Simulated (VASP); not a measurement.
# SrTl (P4/mmm) in VASP: further runs, part 2 of 2

VASP 6.6.1. Earlier steps stand in the parts before.

## 4. Single point, PBEsol (strain +0.050 along x and y, +0.000 along z)

INCAR

```
SYSTEM = SrTl
ALGO = Fast
EDIFF = 1E-6
ENCUT = 520
GGA = PS
ISIF = 2
ISMEAR = 0
LASPH = .TRUE.
LCHARG = .FALSE.
LREAL = .FALSE.
LWAVE = .FALSE.
NBANDS = 18
NELM = 60
PREC = Accurate
SIGMA = 0.15
```

KPOINTS

```
k-points
0
G
  12 12 12
  0 0 0
```

POSCAR

```
SrTl
1.0
    4.2336000000      0.0000000000      0.0000000000
    0.0000000000      4.2336000000      0.0000000000
    0.0000000000      0.0000000000      4.0320000000
Sr Tl
1 1
Direct
    0.0000000000      0.0000000000      0.0000000000
    0.5000000000      0.5000000000      0.5000000000
```

Potentials or basis: VASP PAW PBE potentials, release 64 (Sr_sv, Tl_d).

Run with:

```
> cat potpaw_PBE.64/Sr_sv/POTCAR potpaw_PBE.64/Tl_d/POTCAR > POTCAR
> mpirun -np 1 vasp_std > vasp.out
```

OUTCAR:

```text
SYSTEM = SrTl
   EDIFF = 1E-6
   ENCUT = 520
   GGA = PS
   ISIF = 2
   ISMEAR = 0
   LASPH = .TRUE.
   LREAL = .FALSE.
   NELM = 60
   PREC = Accurate

 ion  position               nearest neighbor table
   1  0.000  0.000  0.000-   2 3.61   2 3.61   2 3.61   2 3.61   2 3.61   2 3.61   2 3.61   2 3.61

   2  0.500  0.500  0.500-   1 3.61   1 3.61   1 3.61   1 3.61   1 3.61   1 3.61   1 3.61   1 3.61

  LATTYP: Found a simple tetragonal cell.
 ALAT       =     4.2336000000
 C/A-ratio  =     0.9523809524

  Lattice vectors:

 A1 = (   4.2336000000,   0.0000000000,   0.0000000000)
[... 676 lines left out ...]
      6      -7.6089      2.00000
[... 10 lines left out ...]
     17       8.8802      0.00000
     18       9.4107      0.00000

 [... further k-points ...]
[... 5 lines left out ...]
  --------------------------------------------------------------------------------------
  -------------------------------------------------------------------------------------
  Total       -1.2348310     -1.2348310     -0.8944037      0.0000000      0.0000000      0.0000000
  in kB      -27.3765017    -27.3765017    -19.8291447      0.0000000      0.0000000      0.0000000
  external PRESSURE =     -24.8607160 kB  Pullay stress =       0.0000000 kB

 VOLUME and BASIS-vectors are now :
 -----------------------------------------------------------------------------
  energy-cutoff  :      520.00
  volume of cell :       72.27
      direct lattice vectors                 reciprocal lattice vectors
     4.233600000  0.000000000  0.000000000     0.236205593  0.000000000  0.000000000
     0.000000000  4.233600000  0.000000000     0.000000000  0.236205593  0.000000000
     0.000000000  0.000000000  4.032000000     0.000000000  0.000000000  0.248015873

 POSITION                                       TOTAL-FORCE (eV/Angst)
 -----------------------------------------------------------------------------------
      0.00000      0.00000      0.00000         0.000000      0.000000      0.000000
      2.11680      2.11680      2.01600         0.000000      0.000000      0.000000
 -----------------------------------------------------------------------------------
    total drift:                                0.000000      0.000000     -0.000000

  FREE ENERGIE OF THE ION-ELECTRON SYSTEM (eV)
  ---------------------------------------------------
  free  energy   TOTEN  =        -5.3494385413 eV

  energy  without entropy=       -5.3322376859  energy(sigma->0) =       -5.34083811
```

OSZICAR:

```text
N       E                     dE             d eps       ncg     rms          rms(c)
DAV:   1     0.107773393045E+03    0.10777E+03   -0.11505E+04  7064   0.114E+03
DAV:   2    -0.184384113585E+01   -0.10962E+03   -0.10780E+03  8006   0.247E+02
DAV:   3    -0.535116991141E+01   -0.35073E+01   -0.34812E+01 11292   0.343E+01
DAV:   4    -0.541781683565E+01   -0.66647E-01   -0.66523E-01  8882   0.377E+00
DAV:   5    -0.541878165096E+01   -0.96482E-03   -0.96446E-03  9606   0.450E-01    0.149E+01
RMM:   6    -0.536107471094E+01    0.57707E-01   -0.12013E-01  7507   0.241E+00    0.842E+00
RMM:   7    -0.535029483044E+01    0.10780E-01   -0.84784E-02  7976   0.246E+00    0.679E-01
RMM:   8    -0.534906294490E+01    0.12319E-02   -0.18461E-02  9118   0.871E-01    0.128E-01
RMM:   9    -0.534932770590E+01   -0.26476E-03   -0.27581E-03 10451   0.229E-01    0.893E-02
RMM:  10    -0.534941769900E+01   -0.89993E-04   -0.62227E-04 11752   0.927E-02    0.558E-02
RMM:  11    -0.534942896474E+01   -0.11266E-04   -0.13576E-04 10364   0.588E-02    0.216E-02
RMM:  12    -0.534943500963E+01   -0.60449E-05   -0.59168E-05 10300   0.268E-02    0.754E-03
RMM:  13    -0.534943692919E+01   -0.19196E-05   -0.17584E-05  8978   0.159E-02    0.462E-03
RMM:  14    -0.534943808192E+01   -0.11527E-05   -0.75768E-06  7940   0.939E-03    0.278E-03
RMM:  15    -0.534943854132E+01   -0.45940E-06   -0.31126E-06  6526   0.611E-03
   1 F= -.53494385E+01 E0= -.53408381E+01  d E =-.172009E-01
```

It took 76 s on 1 thread of Intel Xeon 6975P-C (Granite Rapids), shared host; peak memory 0.38 GiB.

Results:

| Quantity | Value |
| --- | --- |
| Free energy | -5.3494 eV |
| Pressure | -2.5 GPa |
| Band gap on the k mesh | zero (an odd number of electrons rules out a gap without spin polarisation) |

Levels at points of the mesh, in eV from the Fermi level:
```tsv
k point	band 7	band 8	band 9	band 10	band 11	band 12	band 13	band 14	band 15	band 16
(0.00, 0.00, 0.00)	-11.24	-11.22	-11.22	-7.56	1.23	1.24	2.40	2.40	3.14	3.55
(0.50, 0.00, 0.00)	-11.24	-11.22	-11.20	-6.35	-2.82	1.36	1.60	1.99	4.86	5.30
(0.50, 0.50, 0.00)	-11.26	-11.26	-11.14	-5.99	-0.88	-0.88	0.68	3.77	3.77	4.44
(0.00, 0.00, 0.50)	-11.26	-11.23	-11.18	-6.12	-2.72	1.44	1.44	1.73	4.67	5.41
(0.50, 0.00, 0.50)	-11.27	-11.24	-11.12	-5.76	-0.85	-0.67	0.93	3.32	3.51	3.96
(0.50, 0.50, 0.50)	-11.27	-11.13	-11.11	-4.78	-1.24	-1.21	-1.21	3.90	3.90	3.94
```

Caveat: the cell differs from its parent crystal (strain +0.050 along x and y, +0.000 along z); the PAW data sets were made with another functional, which shifts forces and pressure a little; spin-orbit coupling is left out, which moves the levels of the heavy elements.

## 5. Overview

| cell | gap on the mesh (eV) | pressure (GPa) |
| --- | --- | --- |
| a = 4.032, b = 4.032, c = 4.234 Å, 2 atoms | none | -1.5 |
| a = 4.133, b = 4.133, c = 4.032 Å, 2 atoms | none | -1.5 |
| a = 4.234, b = 4.234, c = 4.032 Å, 2 atoms | none | -2.5 |

Alike in all rows: task single point; level PBEsol; potentials or basis VASP PAW PBE potentials, release 64 (Sr_sv, Tl_d); no spin polarisation; k mesh 12 × 12 × 12; cutoff (eV) 520; smearing gaussian 0.15 eV.

Caveats: the PAW data sets were made with another functional, which shifts forces and pressure a little; spin-orbit coupling is left out, which moves the levels of the heavy elements.

Absolute energies hang on the potentials; compare differences alone.
